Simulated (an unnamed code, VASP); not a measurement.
## Mo13Pb16W3O64 (PbMo0.8W0.2O4, scheelite): VASP beside the unnamed code

One calculation is typed for both programs; each brings its own data sets. How far apart do they land? The cell is invented: As first built, before any earlier steps moved the atoms or strained the cell (in the runner's words): 2x2x1 conventional cells of the MoPbO4 type (96 atoms: 64 O, 13 Mo, 3 W, 16 Pb); Mo/W share their sites, the best of 600 random draws by like-pair counts in two shells; start lattice by linear mixing of the end members' cells; atoms moved at random by 0.02 A. It may not be a known or stable phase. The structure shown is the start of the unnamed-code relaxation below; VASP solves that cell, so the two are compared at the walk's first step.

Calculated with the unnamed code; plane waves, with VASP 6.6.1 beside it; PBE.

**1. The starting structure**

The cell holds 96 atoms: 64 O, 13 Mo, 3 W and 16 Pb. Cell: a = 10.878 Å, b = 10.878 Å, c = 12.098 Å, α = 90.0°, β = 90.0°, γ = 90.0°. It derives from MoPbO4 (MoPbO4 type, space group 88), repeated 2×2×1. As first built, before any earlier steps moved the atoms or strained the cell (in the runner's words): 2x2x1 conventional cells of the MoPbO4 type (96 atoms: 64 O, 13 Mo, 3 W, 16 Pb); Mo/W share their sites, the best of 600 random draws by like-pair counts in two shells; start lattice by linear mixing of the end members' cells; atoms moved at random by 0.02 A.

**2. The unnamed code: relaxation, PBE**

The unnamed code runs on its default PAW (the set named soft_2) files.

The two programs are compared at the cell with which this relaxation starts, whose forces are those of its first step.

input.yaml

```yaml
crystal:
  lattice:
    - [10.87784, 0.0, 0.0]
    - [0.0, 10.87784, 0.0]
    - [0.0, 0.0, 12.09788]
  atoms:
    - { symbol: O, position: [0.3668, 0.43136, 0.1686] }
    - { symbol: O, position: [0.06751, 0.11844, 0.41769] }
    - { symbol: O, position: [0.13406, 0.06761, 0.16989] }
    - { symbol: O, position: [0.43487, 0.38126, 0.4177] }
    - { symbol: O, position: [0.13316, 0.31721, 0.08315] }
    - { symbol: O, position: [0.18052, 0.38014, 0.32826] }
    - { symbol: O, position: [0.36853, 0.18175, 0.08192] }
    - { symbol: O, position: [0.3173, 0.11961, 0.33198] }
    - { symbol: O, position: [0.11848, 0.18102, 0.67034] }
    - { symbol: O, position: [0.3201, 0.36766, 0.91822] }
    - { symbol: O, position: [0.37974, 0.31855, 0.66949] }
    - { symbol: O, position: [0.17784, 0.13417, 0.91893] }
    - { symbol: O, position: [0.3832, 0.0682, 0.58162] }
    - { symbol: O, position: [0.4299, 0.13337, 0.8334] }
    - { symbol: O, position: [0.11763, 0.4335, 0.58276] }
    - { symbol: O, position: [0.06824, 0.36847, 0.83267] }
    - { symbol: O, position: [0.37, 0.93182, 0.16897] }
    - { symbol: O, position: [0.06929, 0.61985, 0.41687] }
    - { symbol: O, position: [0.13209, 0.56759, 0.16843] }
    - { symbol: O, position: [0.43155, 0.88769, 0.42132] }
    - { symbol: O, position: [0.13203, 0.8166, 0.08108] }
    - { symbol: O, position: [0.18398, 0.88264, 0.33573] }
    - { symbol: O, position: [0.36721, 0.68197, 0.08014] }
    - { symbol: O, position: [0.31793, 0.61704, 0.3307] }
    - { symbol: O, position: [0.11622, 0.68191, 0.67147] }
    - { symbol: O, position: [0.31882, 0.86897, 0.91819] }
    - { symbol: O, position: [0.38286, 0.82213, 0.66928] }
    - { symbol: O, position: [0.18204, 0.63248, 0.9219] }
    - { symbol: O, position: [0.38255, 0.56702, 0.58035] }
    - { symbol: O, position: [0.43001, 0.63268, 0.83162] }
[... 60 atom lines left out ...]
    - { symbol: Pb, position: [0.75428, 0.99977, 0.74763] }
    - { symbol: Pb, position: [0.74453, 0.24798, 0.50016] }
    - { symbol: Pb, position: [0.50062, 0.74961, 0.24935] }
    - { symbol: Pb, position: [0.49696, 0.50367, 0.00074] }
    - { symbol: Pb, position: [0.75135, 0.50031, 0.74869] }
    - { symbol: Pb, position: [0.75362, 0.75144, 0.49963] }
kpoints:
  mp_grid: { grid: [2, 2, 2], shift: [0.5, 0.5, 0.5] }
hamiltonian:
  xc: pbe
scf:
  occupations: { method: fermi_dirac, width: 0.01 }
output:
  forces: true
  stress: true
relax:
  f_tol: 0.02
  max_steps: 45
  cell: { stress_tol: 0.1 }
```

Started as:

```bash
> dft run input.yaml --threads 8 --pin off --max-ram 15360MiB --backend cpu --events-out ev --progress --plain --runs-dir out
```

Numbers of over 12 decimals in the logs are rounded to 6 here.

Log:

```text
The last accepted step is kept in <dir> (removed where the run ends without a failure and the disk answers)
Engine: dft, aarch64-unknown-linux-gnu
Pseudopotentials: kind: paw
Pseudopotential: O, paw, valence charge 6, recommended cutoff 420 eV (normal), O.paw
Pseudopotential: Mo, paw, valence charge 14, recommended cutoff 420 eV (normal), Mo.paw
Pseudopotential: W, paw, valence charge 14, recommended cutoff 420 eV (normal), W.paw
Pseudopotential: Pb, paw, valence charge 14, recommended cutoff 420 eV (normal), Pb.paw
Functional definition: PBE
  parameter kappa = 0.804
  parameter beta = 0.066725
  exchange = pbe_x(kappa = kappa, mu = beta*pi^2/3)
  correlation = pbe_c(beta = beta)
Crystal: 96 atoms, lattice volume = 1431.511 Å³
Basis set: ecut = 420 eV, 27969 PW (Γ), exchange–correlation on 150×150×162 points (8 copies of the dense FFT grid, shifted against one another)
Bands: 512, of which v1, the nominal top of the filled ones, is band 416 counted from 1 (415 counted from 0)
Symmetry: 1 space group operations
Space group: P1 (ITA 1), of the structure as read, at distance tolerance 1.1e-4 Å
k-points: 4 of 8 (time reversal used)
Non-local potential: O, projectors of the file, l = 0: 2, l = 1: 2, l = 2: 1
Non-local potential: Mo, projectors of the file, l = 0: 3, l = 1: 2, l = 2: 2, l = 3: 1
Non-local potential: W, projectors of the file, l = 0: 3, l = 1: 2, l = 2: 2, l = 3: 1
Non-local potential: Pb, projectors of the file, l = 0: 2, l = 1: 2, l = 2: 2, l = 3: 2
PAW form: soft (Blöchl's): semilocal exchange-correlation on the pseudo side does not see the compensation charge
PAW one-centre angular grid: O, 110 points (default); XC on 64 Gauss nodes
PAW one-centre angular grid: Mo, 590 points (default); XC on 64 Gauss nodes
PAW one-centre angular grid: W, 590 points (default); XC on 64 Gauss nodes
PAW one-centre angular grid: Pb, 590 points (default); XC on 64 Gauss nodes
Initial density: superposition of atomic densities (neutral atoms: chi_scale 0, normalization atom), corrected by the library's trained network
Initial wavefunctions: pseudopotential atomic-orbital guess
Functional: x = pbe(κ = 0.804, μ = 0.219515), c = pbe(β = 0.066725)
SCF iter   1: F=—  HF=-322419.563662 eV  |F-HF|=—  |Δ(HF+E_count)|=         —  Δρ=1.37e-3  dr2=2.40e-2  ethr=1.77e-3  ⟨swp⟩=6.0  Hψ=8430  notcnv=0
preconditioner: auto → Resta (q_TF=auto, 2.492 Å⁻¹)  ε∞=4.9  [insulator: Δε(μ)=2.891 eV  Ē_g=13.125 eV  σ=0.010 eV  W_gap=1.00  n_scr=380 (ndim 8)  ℏωp=26.0 eV  f_vac=0.049  D(μ)=0.00/eV (n_scr^D=0)  ε∞_Penn≈4.9]
SCF iter   2: F=—  HF=-322419.573208 eV  |F-HF|=—  |Δ(HF+E_count)|=   9.55e-3  Δρ=7.82e-4  dr2=5.31e-3  ethr=2.88e-6  ⟨swp⟩=2.0  Hψ=3983  notcnv=0  defer=357
SCF iter   3: F=—  HF=-322419.577213 eV  |F-HF|=—  |Δ(HF+E_count)|=   4.00e-3  Δρ=4.17e-4  dr2=2.15e-3  ethr=6.38e-7  ⟨swp⟩=2.0  Hψ=2988  notcnv=0  defer=357
SCF iter   4: F=—  HF=-322419.578823 eV  |F-HF|=—  |Δ(HF+E_count)|=   1.61e-3  Δρ=9.42e-5  dr2=1.49e-4  ethr=2.58e-7  ⟨swp⟩=2.0  Hψ=2523  notcnv=0  defer=357
SCF iter   5: F=—  HF=-322419.578924 eV  |F-HF|=—  |Δ(HF+E_count)|=   1.01e-4  Δρ=5.70e-5  dr2=4.94e-5  ethr=1.80e-8  ⟨swp⟩=2.0  Hψ=2523  notcnv=0  defer=357
SCF iter   6: F=—  HF=-322419.577759 eV  |F-HF|=—  |Δ(HF+E_count)|=   1.16e-3  Δρ=3.15e-5  dr2=1.53e-5  ethr=5.94e-9  ⟨swp⟩=2.0  Hψ=3099  notcnv=0  defer=357
SCF iter   7: F=—  HF=-322419.577766 eV  |F-HF|=—  |Δ(HF+E_count)|=   7.07e-6  Δρ=9.63e-6  dr2=1.37e-6  ethr=1.84e-9  ⟨swp⟩=2.0  Hψ=2523  notcnv=0  defer=357
SCF iter   8: F=—  HF=-322419.577768 eV  |F-HF|=—  |Δ(HF+E_count)|=   1.88e-6  Δρ=8.05e-6  dr2=9.91e-7  ethr=1.64e-10  ⟨swp⟩=2.0  Hψ=3099  notcnv=0  defer=357
SCF iter   9: F=-322419.577768 eV  HF=-322419.577768 eV  |F-HF|=7.50e-8  |Δ(HF+E_count)|=   1.03e-7  Δρ=1.86e-6  dr2=4.71e-8  ethr=1.20e-11  ⟨swp⟩=2.0  Hψ=6803  notcnv=0
SCF 1 converged in 9 iterations: F = -322419.577768 eV  dr2 = 4.71e-8
  greatest PAW one-centre occupation: 1.000 electrons in one spin orbital (limit 2), on the W atom at site 79 (counted from 0), in its partial waves of l = 0
relax step   1: F+E_penalty+E_count = -322419.57776830 eV  Δ(F+E_penalty+E_count) = +0.000e0 eV  max|allowed force component| = 5.021e0 eV/Å  Δτ_max = 0.0000 Å  P = +5.765 GPa  Ω = 1431.511 Å³  (9 SCF iters, dr2 threshold 1.00e-7 eV, accepted)
Crystal: 96 atoms, lattice volume = 1581.641 Å³
Basis set: ecut = 420 eV, 30847 PW (Γ), exchange–correlation on 150×150×162 points (8 copies of the dense FFT grid, shifted against one another)
Initial density: handed on by an earlier stage of this run
Initial wavefunctions: those handed on with the density
iter 1 solved again at ethr=6.57e-4 eV; its pass at ethr=3.10e-3 eV (dr2=5.46e0 eV) is discarded
SCF iter   1: F=—  HF=-322420.419420 eV  |F-HF|=—  |Δ(HF+E_count)|=         —  Δρ=1.85e-2  dr2=5.36e0  ethr=6.57e-4  ⟨swp⟩=6.8  Hψ=9650  notcnv=0  defer=1
[...]
atom  93  Pb    -0.00025428     0.00060662     0.00128224
  atom  94  Pb     0.00012742     0.00055857    -0.00024828
  atom  95  Pb    -0.00131074     0.00060860    -0.00022589
  atom  96  Pb     0.00092227     0.00111853    -0.00047688
  max |Σ_I F_I| component: 7.08e-7 eV/Å
--- Stress (GPa, compression-positive) ---
        0.026078       0.000150       0.000021
        0.000150       0.025055      -0.000351
        0.000021      -0.000351       0.047564
  P = ⅓ Tr σ = 0.0329 GPa (0.329 kbar)
--- Relaxed structure (7 steps of the walk, 7 accepted, 2 SCFs on fresh bases) ---
  F+E_penalty+E_count = -322421.73274516 eV   max|allowed force component| = 3.319e-3 eV/Å   (the final SCF, on the basis selected at the relaxed cell)
  cell:  # Å, volume = 1496.0059 Å³
    - [11.027809, 0.000332799, -1.67910129704876e-5]
    - [0.000332799, 11.029280, -4.8751884933549515e-5]
    - [-1.867426437559318e-5, -5.421981328093537e-5, 12.299767]
  atoms:
    - { symbol: O, position: [0.367442, 0.432948, 0.169937] }
    - { symbol: O, position: [0.067753, 0.117661, 0.420216] }
    - { symbol: O, position: [0.133329, 0.067694, 0.170315] }
    - { symbol: O, position: [0.432292, 0.382312, 0.419741] }
    - { symbol: O, position: [0.133132, 0.317409, 0.079957] }
    - { symbol: O, position: [0.182741, 0.382491, 0.329840] }
    - { symbol: O, position: [0.367587, 0.182706, 0.079950] }
    - { symbol: O, position: [0.318011, 0.116571, 0.330847] }
    - { symbol: O, position: [0.117451, 0.182784, 0.670515] }
    - { symbol: O, position: [0.317725, 0.367366, 0.919985] }
    - { symbol: O, position: [0.383469, 0.318304, 0.669390] }
    - { symbol: O, position: [0.183026, 0.132915, 0.919897] }
    - { symbol: O, position: [0.382599, 0.068254, 0.580459] }
    - { symbol: O, position: [0.432359, 0.133286, 0.829640] }
    - { symbol: O, position: [0.117412, 0.432760, 0.580428] }
    - { symbol: O, position: [0.067339, 0.367192, 0.830664] }
    - { symbol: O, position: [0.367276, 0.932757, 0.169916] }
    - { symbol: O, position: [0.067319, 0.617204, 0.420411] }
    - { symbol: O, position: [0.133166, 0.567480, 0.170301] }
    - { symbol: O, position: [0.431884, 0.881836, 0.419531] }
    - { symbol: O, position: [0.132854, 0.817420, 0.080101] }
    - { symbol: O, position: [0.182469, 0.882562, 0.329804] }
    - { symbol: O, position: [0.367343, 0.682710, 0.079862] }
    - { symbol: O, position: [0.317700, 0.616645, 0.330866] }
[...]
- { symbol: O, position: [0.616902, 0.681781, 0.669427] }
    - { symbol: O, position: [0.817765, 0.867036, 0.920284] }
    - { symbol: O, position: [0.882738, 0.817220, 0.670598] }
    - { symbol: O, position: [0.682501, 0.633152, 0.920534] }
    - { symbol: O, position: [0.882889, 0.566934, 0.580506] }
    - { symbol: O, position: [0.932917, 0.632674, 0.830621] }
    - { symbol: O, position: [0.618004, 0.931782, 0.580773] }
    - { symbol: O, position: [0.567916, 0.866818, 0.829671] }
    - { symbol: Mo, position: [0.250257, 0.999882, 0.250263] }
    - { symbol: Mo, position: [0.250357, 0.250125, 0.999917] }
    - { symbol: Mo, position: [1.000153, 0.249930, 0.750639] }
    - { symbol: Mo, position: [1.7139371481197447e-5, 1.000325, 0.499822] }
    - { symbol: Mo, position: [0.250246, 0.499875, 0.250237] }
    - { symbol: Mo, position: [0.250087, 0.750082, -4.685300464109115e-5] }
    - { symbol: Mo, position: [1.000036, 0.750026, 0.750632] }
    - { symbol: Mo, position: [0.000158462, 0.499911, 0.500389] }
    - { symbol: Mo, position: [0.749771, 0.249826, 1.000500] }
    - { symbol: Mo, position: [0.500216, 0.250048, 0.749509] }
    - { symbol: Mo, position: [0.750070, 0.500175, 0.250215] }
    - { symbol: Mo, position: [0.750366, 0.750038, 0.000502636] }
    - { symbol: Mo, position: [0.500134, 0.750106, 0.749480] }
    - { symbol: W, position: [0.750064, 1.000204, 0.250214] }
    - { symbol: W, position: [0.500255, 0.999726, 0.499877] }
    - { symbol: W, position: [0.500110, 0.500159, 0.500478] }
    - { symbol: Pb, position: [0.00049261, 0.250470, 0.250136] }
    - { symbol: Pb, position: [0.00029728, -0.000168358, 1.000194] }
    - { symbol: Pb, position: [0.250128, 1.000396, 0.750274] }
    - { symbol: Pb, position: [0.249559, 0.249786, 0.500375] }
    - { symbol: Pb, position: [1.000585, 0.749702, 0.249421] }
    - { symbol: Pb, position: [6.249577163312218e-5, 0.499820, 0.999878] }
    - { symbol: Pb, position: [0.250113, 0.500419, 0.750206] }
    - { symbol: Pb, position: [0.249138, 0.750002, 0.500325] }
    - { symbol: Pb, position: [0.499674, 0.250425, 0.250085] }
    - { symbol: Pb, position: [0.500034, 0.000282777, 1.000457] }
    - { symbol: Pb, position: [0.750174, 0.999604, 0.750144] }
    - { symbol: Pb, position: [0.751170, 0.250266, 0.500039] }
    - { symbol: Pb, position: [0.499793, 0.749560, 0.250651] }
    - { symbol: Pb, position: [0.500280, 0.500192, 0.000127451] }
    - { symbol: Pb, position: [0.750201, 0.499596, 0.750081] }
    - { symbol: Pb, position: [0.750721, 0.749934, 0.500067] }
```

It took 20 min on 8 threads of Arm Neoverse V1, shared host; peak memory 11 GiB.

The column dr2 measures how far the density is from self-consistency, as an energy; F and HF (Harris–Foulkes) agree once it is small.

**3. VASP: single point, PBE, start cell**

The same cell, functional, mesh and smearing now go to VASP, with its own data sets.

Lines of VASP's logs that name or quote its potential files are left out.

INCAR

```
SYSTEM = Mo13Pb16W3O64
PREC = Accurate
ENCUT = 520
EDIFF = 1E-06
NELM = 120
ISMEAR = -1
SIGMA = 0.01
LREAL = Auto
ALGO = Normal
GGA = PE
NBANDS = 472
LASPH = .TRUE.
LORBIT = 11
LWAVE = .FALSE.
LCHARG = .FALSE.
ISIF = 2
ISYM = 0
GGA_COMPAT = .FALSE.
EFERMI = MIDGAP
KPAR = 4
```

POSCAR

```
Mo13Pb16W3O64
1.0
   10.8778400000      0.0000000000      0.0000000000
    0.0000000000     10.8778400000      0.0000000000
    0.0000000000      0.0000000000     12.0978800000
O Mo W Pb
64 13 3 16
Direct
    0.3668007619      0.4313632118      0.1685997877
    0.0675134034      0.1184426320      0.4176930173
    0.1340615416      0.0676145264      0.1698892699
    0.4348657454      0.3812613534      0.4177012832
    0.1331606275      0.3172137115      0.0831467993
    0.1805229715      0.3801398072      0.3282558597
    0.3685290462      0.1817456407      0.0819234444
    0.3172964486      0.1196101432      0.3319837856
    0.1184794040      0.1810193936      0.6703405886
    0.3201003140      0.3676557111      0.9182187292
    0.3797445081      0.3185466968      0.6694891998
    0.1778386150      0.1341718576      0.9189295976
    0.3832010767      0.0682028785      0.5816225653
    0.4299015246      0.1333720665      0.8334022159
    0.1176336479      0.4334959882      0.5827632610
    0.0682396505      0.3684738882      0.8326665498
    0.3699999265      0.9318210233      0.1689717537
    0.0692876527      0.6198473226      0.4168664262
    0.1320942393      0.5675943018      0.1684262036
    0.4315470718      0.8876946158      0.4213217522
    0.1320298883      0.8165959418      0.0810803215
    0.1839795401      0.8826384650      0.3357282433
    0.3672144470      0.6819736271      0.0801380077
    0.3179307657      0.6170434572      0.3307025694
    0.1162179256      0.6819092761      0.6714730184
    0.3188224868      0.8689684717      0.9181939315
    0.3828609356      0.8221301288      0.6692825520
    0.1820398167      0.6324785068      0.9218970597
    0.3825483736      0.5670243357      0.5803496150
    0.4300118406      0.6326807528      0.8316167791
[... 60 atom lines left out ...]
    0.7542765843      0.9997664978      0.7476268569
    0.7445320027      0.2479812169      0.5001620119
    0.5006232855      0.7496065395      0.2493494728
    0.4969644709      0.5036661690      0.0007439320
    0.7513532098      0.5003107235      0.7486931595
    0.7536238812      0.7514359468      0.4996329935
```

KPOINTS

```
Points of the shifted mesh
8
Reciprocal
 0.2500000000  0.2500000000  0.2500000000 1
 0.2500000000  0.2500000000  0.7500000000 1
 0.2500000000  0.7500000000  0.2500000000 1
 0.2500000000  0.7500000000  0.7500000000 1
 0.7500000000  0.2500000000  0.2500000000 1
 0.7500000000  0.2500000000  0.7500000000 1
 0.7500000000  0.7500000000  0.2500000000 1
 0.7500000000  0.7500000000  0.7500000000 1
```

The projector-augmented-wave data sets are O, Mo_sv, W and Pb_d (PBE family, release 64).

Started as:

```bash
> mpirun -np 8 vasp_std
```

Log:

```text
[banner, memory and clock lines left out]
running    8 mpi-ranks, on    1 nodes
[...]
|                                                                             |
|           W    W    AA    RRRRR   N    N  II  N    N   GGGG   !!!           |
|           W    W   A  A   R    R  NN   N  II  NN   N  G    G  !!!           |
|           W    W  A    A  R    R  N N  N  II  N N  N  G       !!!           |
|           W WW W  AAAAAA  RRRRR   N  N N  II  N  N N  G  GGG   !            |
|           WW  WW  A    A  R   R   N   NN  II  N   NN  G    G                |
|           W    W  A    A  R    R  N    N  II  N    N   GGGG   !!!           |
|                                                                             |
|     For optimal performance we recommend to set                             |
|       NCORE = 2 up to number-of-cores-per-socket                            |
|     NCORE specifies how many cores store one orbital (NPAR=cpu/NCORE).      |
|     This setting can greatly improve the performance of VASP for DFT.       |
|     The default, NCORE=1 might be grossly inefficient on modern             |
|     multi-core architectures or massively parallel machines. Do your        |
|     Unfortunately you need to use the default for GW and RPA                |
|     calculations (for HF NCORE is supported but not extensively tested      |
|     yet).                                                                   |
|                                                                             |

 LDA part: xc-table for (Slater+PW92), standard interpolation
 POSCAR, INCAR and KPOINTS ok, starting setup
[...]
entering main loop
       N       E                     dE             d eps       ncg     rms          rms(c)
DAV:   1     0.123610118501E+05    0.12361E+05   -0.39962E+05  7664   0.189E+03
DAV:   2     0.152320131791E+04   -0.10838E+05   -0.10403E+05  8024   0.567E+02
DAV:   3    -0.669797965111E+03   -0.21930E+04   -0.20521E+04  8736   0.260E+02
DAV:   4    -0.895646809980E+03   -0.22585E+03   -0.22363E+03 11000   0.887E+01
[...]
DAV:  18    -0.732447276658E+03    0.27907E-05   -0.50507E-06  7136   0.661E-03    0.964E-03
DAV:  19    -0.732447275044E+03    0.16144E-05   -0.58889E-06  7400   0.430E-03    0.330E-03
DAV:  20    -0.732447274698E+03    0.34558E-06   -0.57808E-07  4728   0.221E-03
   1 F= -.73244727E+03 E0= -.73244727E+03  d E =0.000000E+00
```

OUTCAR, selected parts (step 3):

```text
  FREE ENERGIE OF THE ION-ELECTRON SYSTEM (eV)
  ---------------------------------------------------
  free  energy   TOTEN  =      -732.4472746979 eV

  energy  without entropy=     -732.4472746979  energy(sigma->0) =     -732.44727470
```

The run ends at a pressure of 6.27 GPa, with forces up to 5.8 eV/Å.

**4. Differences**

Known differences besides the potentials themselves: the data sets hold 832 valence electrons in the unnamed code (on its default PAW (the set named soft_2) files) and 808 in VASP; the cutoff is 420 eV in the unnamed code and 520 eV in VASP (PREC = Accurate, projectors in real space). Total energies have different zeros and are not compared.

Forces on 7 of the 96 atoms, those with the largest forces and the largest differences (eV/Å; atoms numbered as in POSCAR):

| atom | unnamed code x, y, z | VASP x, y, z |
| --- | --- | --- |
| O20 | -1.981, -3.667, -2.995 | -2.261, -4.107, -3.349 |
| O47 | 1.944, -1.112, 1.645 | 2.335, -1.343, 1.949 |
| O49 | 1.879, -1.110, -1.455 | 2.270, -1.328, -1.761 |
| O54 | -1.663, -2.888, 2.186 | -1.903, -3.306, 2.510 |
| Mo68 | 0.411, 3.887, 0.563 | 0.411, 3.877, 0.556 |
| W78 | -0.266, 5.021, -0.350 | -0.244, 5.144, -0.362 |
| W79 | 1.369, 3.296, 3.833 | 1.448, 3.372, 3.923 |

The forces differ by 110 meV/Å r.m.s., which is 11.6 % of the r.m.s. force of 0.943 eV/Å (both taken over all components).

**5. What came out**

| Item | Value |
| --- | --- |
| r.m.s. force difference (single point, PBE, start cell) | 12 % of the r.m.s. force |

**Reading.** The r.m.s. force difference is 12 % of the r.m.s. force (single point, PBE, start cell), beyond the 3 % picked in this series as the mark of a large difference. The data sets hold unlike numbers of valence electrons (832 in the unnamed code and 808 in VASP), so part of the differences may come from the potentials. What causes the difference of the single point, PBE, start cell pair stays open here. How closely two codes agree says nothing of how well the functional describes the real material.

[Lines on the potential files, build, host, timing and source positions are cut from VASP's logs without a mark.]

[Logs are printed without paths, hosts, clocks, repeated set-up lines and the standing remarks that a program may print on its own settings, such as how far it seeks lower states.]

[Hosts, paths, dates, database ids (printed as entryN), source tags and the programs' standing remarks are cut or masked in the printed files.]

[VASP runs that did not converge can be left out without a line of their own.]
